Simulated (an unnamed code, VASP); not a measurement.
# Cross-check of InSe between VASP and the unnamed code, part 2 of 2

One calculation is typed for both programs; each brings its own data sets and cutoff. How far apart do they land? The cell is taken from a series of VASP runs on this material, whose earlier steps may have relaxed, scaled or displaced it; both programs get it as it stands.

VASP 6.6.1 and the unnamed code.

So far: The structure; VASP: relaxation of cell and atoms, PBEsol.

## 3. The unnamed code: relaxation of cell and atoms, PBEsol

Level of this step: the unnamed code beside VASP: Kohn-Sham DFT, plane waves, PBEsol (unnamed code).

The unnamed code runs on its default PAW (the set named soft_2) files.

The same cell, functional, mesh and smearing now go to the unnamed code, which takes its cutoff from its data sets.

The input, input.yaml:

```yaml
crystal:
  lattice:
    - [2.0198032681, 1.1661339606, 8.3990152565]
    - [-2.0198032681, 1.1661339606, 8.3990152565]
    - [0.0, -2.3322679211, 8.3990152565]
  atoms:
    - { symbol: In, position: [0.8878, 0.8878, 0.8878] }
    - { symbol: In, position: [0.0, 0.0, 0.0] }
    - { symbol: Se, position: [0.17, 0.17, 0.17] }
    - { symbol: Se, position: [0.3845, 0.3845, 0.3845] }
hamiltonian:
  xc: pbesol
  pseudopotentials: { kind: paw }
kpoints:
  mp_grid: { grid: [6, 6, 6] }
scf:
  occupations: { method: gaussian, width: 0.03 }
relax:
  f_tol: 0.01
  max_steps: 60
  cell: { stress_tol: 0.05 }
output:
  forces: true
  stress: true
  write_density: true
  write_potential: true
  elf: true
  volumetric_format: npy
```

Run with:

```sh
dft run input.yaml --threads 4 --pin off --max-ram 9216MiB --backend cpu --events-out ev --progress --plain --runs-dir out
```

Numbers of over 12 decimals in the logs are rounded to 6 here.

Log:

```text
basis.fft_grid_basis auto: the FFT boxes are laid along the combinations [[1, -1, 0], [0, 1, 0], [0, -1, 1]] of the cell's own vectors, 4.040, 8.717 and 4.040 Å long. The dense box has 30×60×30 points. Along the cell's own vectors, as sized, it would have 60×60×60, 4.00 times as many. Of the 6 symmetry operations that the crystal satisfies within crystal.symmetry.tolerance (time reversal apart; of a slab, those that  [...]
Engine: dft, aarch64-unknown-linux-gnu
Pseudopotentials: kind: paw
Pseudopotential: In, paw, valence charge 13, recommended cutoff 420 eV (normal), In.paw
Pseudopotential: Se, paw, valence charge 16, recommended cutoff 420 eV (normal), Se.paw
Functional definition: PBEsol
  exchange = pbesol_x
  correlation = pbesol_c
Crystal: 4 atoms, lattice volume = 118.696 Å³
Basis set: ecut = 420 eV, 2321 PW (Γ), FFT grids on a1−a2, a2, −a2+a3, exchange–correlation on 60×120×60 points (8 copies of the dense FFT grid, shifted against one another)
Bands: 35, of which v1, the nominal top of the filled ones, is band 29 counted from 1 (28 counted from 0)
Symmetry: 6 space group operations
Space group: R3m (ITA 160), of the structure as read, at distance tolerance 4.9e-5 Å
k-points: 32 of 216 (time reversal used)
Non-local potential: In, projectors of the file, l = 0: 2, l = 1: 2, l = 2: 2, l = 3: 2
Non-local potential: Se, projectors of the file, l = 0: 2, l = 1: 2, l = 2: 3, l = 3: 1
PAW form: soft (Blöchl's): semilocal exchange-correlation on the pseudo side does not see the compensation charge
PAW frozen core: In, regenerated for the run's functional, and the local potential with it (the file was generated under x = pbe(κ = 0.804, μ = 0.219515), c = pbe(β = 0.066725))
PAW frozen core: Se, regenerated for the run's functional, and the local potential with it (the file was generated under x = pbe(κ = 0.804, μ = 0.219515), c = pbe(β = 0.066725))
PAW one-centre angular grid: In, 590 points (default); XC on 64 Gauss nodes
PAW one-centre angular grid: Se, 590 points (default); XC on 64 Gauss nodes
Initial density: superposition of atomic densities (neutral atoms: chi_scale 0, normalization atom), corrected by the library's trained network
Initial wavefunctions: pseudopotential atomic-orbital guess
Functional: x = pbesol(κ = 0.804, μ = 0.123457), c = pbesol(β = 0.046)
SCF iter   1: F=—  HF=-21901.151565 eV  |F-HF|=—  |Δ(HF+E_count)|=         —  Δρ=3.84e-3  dr2=4.02e-2  ethr=1.77e-3  ⟨swp⟩=6.8  Hψ=4635  notcnv=0
preconditioner: auto → Resta (q_TF=auto, 2.421 Å⁻¹)  ε∞=3.3  [insulator: Δε(μ)=0.215 eV  Ē_g=13.760 eV  σ=0.030 eV  W_gap=1.00  n_scr=30 (ndim 8)  ℏωp=21.0 eV  f_vac=0.087  D(μ)=0.00/eV (n_scr^D=0)  ε∞_Penn≈3.3]
SCF iter   2: F=—  HF=-21901.140030 eV  |F-HF|=—  |Δ(HF+E_count)|=   1.15e-2  Δρ=1.60e-3  dr2=3.09e-3  ethr=6.93e-5  ⟨swp⟩=3.3  Hψ=2174  notcnv=0  defer=37
SCF iter   3: F=—  HF=-21901.139465 eV  |F-HF|=—  |Δ(HF+E_count)|=   5.65e-4  Δρ=6.79e-4  dr2=6.94e-4  ethr=5.33e-6  ⟨swp⟩=2.0  Hψ=1685  notcnv=0  defer=37
SCF iter   4: F=—  HF=-21901.139521 eV  |F-HF|=—  |Δ(HF+E_count)|=   5.64e-5  Δρ=2.02e-4  dr2=6.02e-5  ethr=1.20e-6  ⟨swp⟩=2.0  Hψ=1303  notcnv=0  defer=37
SCF iter   5: F=—  HF=-21901.139562 eV  |F-HF|=—  |Δ(HF+E_count)|=   4.11e-5  Δρ=3.44e-5  dr2=1.92e-6  ethr=1.04e-7  ⟨swp⟩=2.0  Hψ=1371  notcnv=0  defer=37
SCF iter   6: F=-21901.139565 eV  HF=-21901.139565 eV  |F-HF|=9.71e-8  |Δ(HF+E_count)|=   2.82e-6  Δρ=7.93e-6  dr2=9.64e-8  ethr=1.72e-10  ⟨swp⟩=7.0  Hψ=7296  notcnv=0
SCF 1 converged in 6 iterations: F = -21901.139565 eV  dr2 = 9.64e-8
  greatest PAW one-centre occupation: 1.000 electrons in one spin orbital (limit 2), on the Se atom at site 2 (counted from 0), in its partial waves of l = 2
relax step   1: F+E_penalty+E_count = -21901.13956532 eV  Δ(F+E_penalty+E_count) = +0.000e0 eV  max|allowed force component| = 2.023e-1 eV/Å  Δτ_max = 0.0000 Å  P = -1.185 GPa  Ω = 118.696 Å³  (6 SCF iters, dr2 threshold 1.00e-7 eV, accepted)
[...]
relax step   2: F+E_penalty+E_count = -21901.06662244 eV  Δ(F+E_penalty+E_count) = +7.294e-2 eV  max|allowed force component| = 7.256e-1 eV/Å  Δτ_max = 0.1582 Å  P = +2.013 GPa  Ω = 117.215 Å³  energy of the carried Pulay correction = +2.517e-4 eV  (7 SCF iters, dr2 threshold 4.00e-7 eV, rejected (line search))
[...]
relax step   3: F+E_penalty+E_count = -21901.15394145 eV  Δ(F+E_penalty+E_count) = -1.438e-2 eV  max|allowed force component| = 3.317e-2 eV/Å  Δτ_max = 0.0323 Å  P = -0.169 GPa  Ω = 117.296 Å³  energy of the carried Pulay correction = +2.378e-4 eV  (11 SCF iters, accepted)
[...]
relax step   4: F+E_penalty+E_count = -21901.15444988 eV  Δ(F+E_penalty+E_count) = -5.084e-4 eV  max|allowed force component| = 2.531e-3 eV/Å  Δτ_max = 0.0085 Å  P = +0.026 GPa  Ω = 117.096 Å³  energy of the carried Pulay correction = +2.721e-4 eV  (5 SCF iters, dr2 threshold 1.06e-7 eV, accepted)
[...]
relax step   5: F+E_penalty+E_count = -21901.15445218 eV  Δ(F+E_penalty+E_count) = -2.295e-6 eV  max|allowed force component| = 1.226e-3 eV/Å  Δτ_max = 0.0021 Å  P = +0.008 GPa  Ω = 117.217 Å³  energy of the carried Pulay correction = +2.514e-4 eV  (5 SCF iters, dr2 threshold 7.96e-9 eV, accepted)
[...]
relax step   6: F+E_penalty+E_count = -21901.15419435 eV  Δ(F+E_penalty+E_count) = +2.578e-4 eV  max|allowed force component| = 1.264e-3 eV/Å  Δτ_max = 0.0000 Å  P = +0.009 GPa  Ω = 117.217 Å³  stress off target by 2.87e-2 GPa  SCF on the basis re-selected at this cell (its energy is not comparable with the rows above)  (6 SCF iters)
basis re-selected at this cell: Δ(F+E_penalty+E_count) = +2.578e-4 eV, ΔP = +0.001 GPa vs the last step (what re-selecting the basis moved, of the pressure what is left beyond the Pulay correction that the steps carried, after the strain that the cell walked since its last selection, with what the two solves' SCF thresholds leave and, on support functions, any second-order correction that the steps lacked; it is no measure of the basis error at this ecutwfc). The dense FFT grid was sized anew with the basis: this SCF ran on 27×60×27 points, the steps before it on 30×60×30, so part of this shift can come from that change (see relax.cell in the input reference). [rest of the remark cut]
SCF converged after 6 iterations
Free energy (F): -21901.154194 eV
Harris-Foulkes:  -21901.154194 eV  (|F-HF|=2.55e-11)
Internal energy: -21901.154194 eV  (E = F + TS)
E sigma→0 (E₀):  -21901.154194 eV
Fermi energy:    7.284533 eV
--- Per-component energies (eV) ---
  E_band       = -922.471618
  E_kinetic    = 723.125914
  E_local      = -7919.476448  (includes V_loc(G=0)·N_el)
  E_nonlocal   = -448.447380
  E_hartree    = 3643.919898
  E_xc         = -632.906035
  E_vxc        = -395.002716  (∫ρ·V_xc dr)
  E_paw        = -11904.094791  (= ΣΔE_a)
  E_vpaw       = -170.509749  (= ΣTr[D̂ρ^β])
  E_aug_tail   = -0.001160  (compensation charges beyond the density's cutoff)
  E_ewald      = -5365.762898
  E_core_change = 2.488706  (= ΣΔE_core)
  E_smearing   = -0.000000  (= −TS)
  E_closure    = -0.000000  (closes the sum)
  Σ components = -21901.154194   (vs F -21901.154194, Δ=0.00e0)
--- Forces (eV/Å), atoms counted from 1 ---
  atom   1  In     0.00000000    -0.00000000    -0.00043535
  atom   2  In     0.00000000     0.00000000     0.00055686
  atom   3  Se     0.00000000    -0.00000000    -0.00126370
  atom   4  Se     0.00000000     0.00000000     0.00114204
  max |Σ_I F_I| component: 1.63e-7 eV/Å
--- Stress (GPa, compression-positive) ---
       -0.001350       0.000000       0.000000
        0.000000      -0.001350       0.000000
        0.000000       0.000000       0.028739
  P = ⅓ Tr σ = 0.0087 GPa (0.087 kbar)
--- Band table (eV; the first three rows and the last of 32) ---
  k-point 0: bands = [... 25 lower, 5.8191, 5.8191, 5.9065, 5.9065, 8.7428, 9.1086, 11.4045, 11.4045, ... 2 higher]
  k-point 1: bands = [... 25 lower, 5.2867, 5.4978, 5.6265, 6.0503, 9.2050, 9.7513, 10.7385, 11.6272, ... 2 higher]
  k-point 2: bands = [... 25 lower, 4.9983, 5.0150, 5.1136, 5.8898, 8.5491, 9.1167, 10.8394, 11.2757, ... 2 higher]
  k-point 31: bands = [... 25 lower, 5.7445, 5.9881, 5.9881, 7.1133, 7.4557, 9.1713, 11.3221, 11.3221, ... 2 higher]
--- Relaxed structure (5 steps of the walk, 4 accepted, 1 SCFs on fresh bases) ---
  F+E_penalty+E_count = -21901.15419435 eV   max|allowed force component| = 1.264e-3 eV/Å   (the final SCF, on the basis selected at the relaxed cell)
  cell:  # Å, volume = 117.2168 Å³
    - [2.006122, 1.158235, 8.407846]
    - [-2.006122, 1.158235, 8.407846]
    - [0, -2.316470, 8.407846]
  atoms:
    - { symbol: In, position: [0.888873, 0.888873, 0.888873] }
    - { symbol: In, position: [-0.00106449, -0.00106449, -0.00106449] }
    - { symbol: Se, position: [0.171692, 0.171692, 0.171692] }
    - { symbol: Se, position: [0.382799, 0.382799, 0.382799] }
```

The job ended after 16 s (4 threads of Arm Neoverse V2, shared host; peak memory 0.47 GiB).

## 4. Differences

Known differences besides the potentials themselves: both relaxations stop at a tolerance, which leaves soft axes loose, and VASP keeps its plane-wave basis; the data sets hold 58 valence electrons in the unnamed code (default PAW (the set named soft_2) files) and 38 in VASP; the cutoff is 420 eV in the unnamed code and 450 eV in VASP; the unnamed code makes its cores anew for this functional, VASP keeps those of its PBE data sets; VASP leaves aspherical gradient terms in its spheres out (LASPH is not set), the unnamed code keeps them; the unnamed code adds a Pulay correction to the stress that steers its cell, VASP none. Total energies have different zeros and are not compared.

Compared:

```tsv
quantity	unnamed code	VASP	difference
volume (Å³)	117.22	117.43	-0.18 %
edge a after relaxation, in the typed setting (Å)	8.721	8.734	-0.15 %
```

The walks stopped with 0.01 GPa left in the unnamed code and 0.00 GPa in VASP; each walk ends within a tolerance, so the volume difference is uncertain by about these residues over the bulk modulus, most in soft cells.

## 5. VASP: relaxation of cell and atoms, LDA

The relaxed volume is the usual yardstick between codes: its relative difference is about their pressure difference at one cell divided by the bulk modulus. The cell compared in this pair holds 111.44 Å³, against 118.70 Å³ for the pair before.

The input, INCAR:

```
SYSTEM = InSe
PREC = Accurate
ENCUT = 450
EDIFF = 1E-06
NELM = 100
ISMEAR = 0
SIGMA = 0.03
LREAL = .FALSE.
ALGO = Normal
GGA = CA
NBANDS = 25
LORBIT = 11
LWAVE = .FALSE.
LCHARG = .FALSE.
KPAR = 8
IBRION = 2
NSW = 50
ISIF = 3
EDIFFG = -0.006
```

The input, POSCAR:

```
InSe
1.0
    1.9894738778      1.1486232790      8.1279860148
   -1.9894738778      1.1486232790      8.1279860148
    0.0000000000     -2.2972465578      8.1279860148
In Se
2 2
Direct
    0.8876052236      0.8876052236      0.8876052236
    0.0001787523      0.0001787523      0.0001787523
    0.1690022668      0.1690022668      0.1690022668
    0.3855137573      0.3855137573      0.3855137573
```

The input, KPOINTS:

```
Automatic mesh
0
Gamma
6 6 6
0 0 0
```

The projector-augmented-wave data sets are In_d and Se (LDA family, release 64).

Run with:

```sh
mpirun -np 8 vasp_std
```

Log:

```text
[banner, memory and clock lines left out]
running    8 mpi-ranks, on    1 nodes
[...]
[... a notice as in an earlier step ...]

 LDA part: xc-table for (Slater(with rela. corr.)+CA(PZ))
 , standard interpolation
 POSCAR, INCAR and KPOINTS ok, starting setup
[...]
entering main loop
       N       E                     dE             d eps       ncg     rms          rms(c)
DAV:   1     0.317656520495E+03    0.31766E+03   -0.16151E+04  1600   0.152E+03
DAV:   2     0.185990425091E+02   -0.29906E+03   -0.29253E+03  1650   0.383E+02
DAV:   3    -0.157793797183E+02   -0.34378E+02   -0.33645E+02  2125   0.144E+02
DAV:   4    -0.171048747959E+02   -0.13255E+01   -0.13234E+01  1799   0.307E+01
[...]
DAV:  11    -0.166650306800E+02   -0.12095E-04   -0.59841E-05  2128   0.838E-02    0.184E-02
DAV:  12    -0.166650271323E+02    0.35477E-05   -0.10861E-05  2373   0.361E-02    0.132E-02
DAV:  13    -0.166650274581E+02   -0.32579E-06   -0.16352E-06  1245   0.850E-03
   1 F= -.16665027E+02 E0= -.16665027E+02  d E =-.166650E+02
[...]
reached required accuracy - stopping structural energy minimisation
```

Hardware: 8 MPI ranks of Intel Xeon Platinum 8488C (Sapphire Rapids), shared host.

Parts of OUTCAR (step 5):

```text
  Total        0.0151191      0.0151191      0.0160913      0.0000000      0.0000000      0.0000000
  in kB        0.2173633      0.2173633      0.2313401      0.0000000      0.0000000      0.0000000
  external PRESSURE =       0.2220222 kB  Pullay stress =       0.0000000 kB

 POSITION                                       TOTAL-FORCE (eV/Angst)
 -----------------------------------------------------------------------------------
      0.00000      0.00000     21.64333         0.000000      0.000000      0.000956
      0.00000      0.00000      0.00436         0.000000     -0.000000     -0.001194
      0.00000      0.00000      4.12094         0.000000     -0.000000     -0.001080
      0.00000      0.00000      9.40035         0.000000      0.000000      0.001318
 -----------------------------------------------------------------------------------
    total drift:                               -0.000000      0.000000     -0.000263

  FREE ENERGIE OF THE ION-ELECTRON SYSTEM (eV)
  ---------------------------------------------------
  free  energy   TOTEN  =       -16.6650274581 eV

  energy  without entropy=      -16.6650274508  energy(sigma->0) =      -16.66502745

[... 2 parts as in an earlier step ...]

[... 2 further parts left out ...]
[key lines of the parts left out:]
E-fermi :   4.6194
```

## 6. The unnamed code: relaxation of cell and atoms, LDA

The same cell, functional (in two slightly different forms), mesh and smearing now go to the unnamed code, which takes its cutoff from its data sets.

The cell is taken from a series of VASP runs on this material, whose earlier steps may have relaxed, scaled or displaced it; both programs get it as it stands.

input.yaml, the sections that differ from step 3:

```yaml
crystal:
  lattice:
    - [1.9894738778, 1.148623279, 8.1279860148]
    - [-1.9894738778, 1.148623279, 8.1279860148]
    - [0.0, -2.2972465578, 8.1279860148]
  atoms:
    - { symbol: In, position: [0.8876052236, 0.8876052236, 0.8876052236] }
    - { symbol: In, position: [0.0001787523, 0.0001787523, 0.0001787523] }
    - { symbol: Se, position: [0.1690022668, 0.1690022668, 0.1690022668] }
    - { symbol: Se, position: [0.3855137573, 0.3855137573, 0.3855137573] }
hamiltonian:
  xc: lda
  pseudopotentials: { kind: paw }
output:
  forces: true
  stress: true
# kpoints, scf, relax: as in step 3
```

Run with:

```sh
dft run input.yaml --threads 4 --pin off --max-ram 9216MiB --backend cpu --events-out ev --progress --plain --runs-dir out
```

Log:

```text
[...]
Crystal: 4 atoms, lattice volume = 111.442 Å³
Basis set: ecut = 420 eV, 2205 PW (Γ), FFT grids on a1−a3, a2−a3, a3
Bands: 35, of which v1, the nominal top of the filled ones, is band 29 counted from 1 (28 counted from 0)
Symmetry: 6 space group operations
[...]
k-points: 32 of 216 (time reversal used)
[...]
cell:  # Å, volume = 111.1810 Å³
    - [1.988122, 1.147843, 8.119964]
    - [-1.988122, 1.147843, 8.119964]
    - [0, -2.295685, 8.119964]
  atoms:
    - { symbol: In, position: [0.887603, 0.887603, 0.887603] }
    - { symbol: In, position: [0.000180723, 0.000180723, 0.000180723] }
    - { symbol: Se, position: [0.169045, 0.169045, 0.169045] }
    - { symbol: Se, position: [0.385471, 0.385471, 0.385471] }
[key lines of the parts left out:]
SCF converged after 4 iterations
Free energy (F): -21682.745877 eV
Fermi energy:    7.813304 eV
P = ⅓ Tr σ = 0.0010 GPa (0.010 kbar)
```

Run time: 8.2 s. Hardware: 4 threads; peak memory 0.42 GiB; 31 s of CPU time.

## 7. Comparison

What differs besides the data sets and the points named for the pairs above, as far as they apply: the two LDA forms differ slightly; VASP's log shows a relativistic correction to its local exchange, the unnamed code's none. Total energies have different zeros and are not compared.

Both answers:

```tsv
quantity	unnamed code	VASP	difference
volume (Å³)	111.18	111.44	-0.23 %
edge a after relaxation, in the typed setting (Å)	8.438	8.446	-0.10 %
```

The walks stopped with 0.00 GPa left in the unnamed code and 0.02 GPa in VASP; each walk ends within a tolerance, so the volume difference is uncertain by about these residues over the bulk modulus, most in soft cells.

## 8. Results

```json
{"difference in volume (relaxation of cell and atoms, PBEsol)": "-0.18 %", "difference in volume (relaxation of cell and atoms, LDA)": "-0.23 %"}
```

**Reading.** The difference in volume is -0.23 % (relaxation of cell and atoms, LDA), within the 1.2 % picked in this series as the mark of a large difference, as far as the stopping tolerances let one tell. Such differences can come from data sets, numerical settings and the points named under the comparisons, not from the functional's error against experiment.

[Lines on the potential files, build, host, timing and source positions are cut from VASP's logs without a mark.]

[Logs are printed without paths, hosts, clocks, repeated set-up lines and the standing remarks that a program may print on its own settings, such as how far it seeks lower states.]

[Hosts, paths, dates, database ids (printed as entryN), source tags and the programs' standing remarks are cut or masked in the printed files.]
